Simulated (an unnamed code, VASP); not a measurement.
**CsMg3 in VASP and in the unnamed code**

File INCAR:

```
SYSTEM = CsMg3
PREC     = Accurate       ! precision mode
ENCUT    = 600            ! plane-wave cutoff, eV
EDIFF    = 1E-7           ! SCF threshold, eV
ISMEAR   = -1             ! smearing method
SIGMA    = 0.05           ! smearing width, eV
LREAL    = .FALSE.        ! projectors in reciprocal space
LASPH    = .TRUE.         ! aspherical terms in the spheres
NELM     = 100            ! most SCF steps
ALGO     = Normal         ! electronic algorithm
ISIF     = 3              ! what is computed and relaxed
LWAVE    = .FALSE.        ! write WAVECAR
LCHARG   = .FALSE.        ! write CHGCAR
IBRION   = 2              ! ionic algorithm
NSW      = 40             ! ionic steps
EDIFFG   = -0.01          ! ionic threshold
PSTRESS  = 0
```

Contents of KPOINTS:

```
regular mesh
0
G
  5 5 3
  0 0 0
```

File POSCAR:

```
CsMg3
1.0
    3.7526040000      0.0000000000      0.0000000000
    0.0000000000      4.9007570000      0.0000000000
    0.0000000000      0.0000000000      8.4345170000
Cs Mg
1 3
Direct
    0.5000000000      0.0000000000      0.1375930000
    0.5000000000      0.5000000000      0.7490380000
    0.0000000000      0.5000000000      0.4491800000
    0.0000000000      0.0000000000      0.6641890000
```

File input.yaml:

```yaml
crystal:
  lattice:
    - [3.752604, 0.0, 0.0]
    - [0.0, 4.900757, 0.0]
    - [0.0, 0.0, 8.434517]
  atoms:
    - { symbol: Cs, position: [0.5, 0.0, 0.137593] }
    - { symbol: Mg, position: [0.5, 0.5, 0.749038] }
    - { symbol: Mg, position: [0.0, 0.5, 0.44918] }
    - { symbol: Mg, position: [0.0, 0.0, 0.664189] }
hamiltonian:
  xc: lda
  pseudopotentials: { kind: paw }
kpoints:
  mp_grid: { grid: [5, 5, 3] }
scf:
  occupations: { method: fermi_dirac, width: 0.05 }
output:
  forces: true
  stress: true
  eigenvalues: true
  write_density: true
  write_potential: true
  elf: true
  volumetric_format: npy
relax:
  f_tol: 0.01
  max_steps: 40
  cell: { stress_tol: 0.05 }
```

The cell comes from a database or a generator and needn't be the stable form of this composition.

Alike in both runs: task relaxation of cell and atoms; functional LDA; k mesh 5 × 5 × 3; occupations fermi-dirac, width 0.05 eV; no spin polarisation.

|  | VASP | unnamed code |
| --- | --- | --- |
| version | VASP 6.6.1 | unnamed code |
| potentials or method | VASP PAW LDA potentials, release 64 (Cs_sv, Mg) | unnamed-code PAW |
| plane-wave cutoff (eV) | 600 | 420 |
| valence electrons in the cell | 15 | 39 |

VASP gave:

* gap on the k mesh at the Fermi level, each at its own relaxed structure (eV): none
* relaxed volume (Å³/atom): 33.51
* relaxed cell length with the largest relative difference (Å): 7.651
* energy change over the relaxation (meV/atom): -37

**Question.** Which values does the unnamed code return?

**Answer.** gap on the k mesh at the Fermi level, each at its own relaxed structure (eV): none; relaxed volume (Å³/atom): 33.90; relaxed cell length with the largest relative difference (Å): 7.716; energy change over the relaxation (meV/atom): -32.

A gap of «none» marks a metal or a gap that the smearing closes. The two sets of potentials don't hold the same shells in valence.

Caveats: the plane-wave basis is chosen anew once the cell has moved, so the energies of steps on either side of that aren't comparable (unnamed code); the PAW data sets come from PBE, with cores solved anew for the run's functional, which leaves a small shift of forces and pressure (unnamed code). The runs have no spin-orbit coupling, so splittings on Cs are missing.

Run times:

|  | VASP | unnamed code |
| --- | --- | --- |
| wall time | not given | 31 s |
| run on | 1 core | 2 threads |
| processor | Intel Xeon Platinum 8488C (Sapphire Rapids) | Arm Neoverse V2 |
| launch command | `mpirun -np 1 vasp_std > vasp.out` | `dft run input.yaml --threads 2 --pin off --max-ram 5632MiB --backend cpu --events-out ev --progress --plain --runs-dir out` |

Each time is that of a single run on a shared host, so it is rough. The unnamed code's time covers its whole relaxation, of 10 steps. The unnamed code was a development build. These times show the scale of the cost.
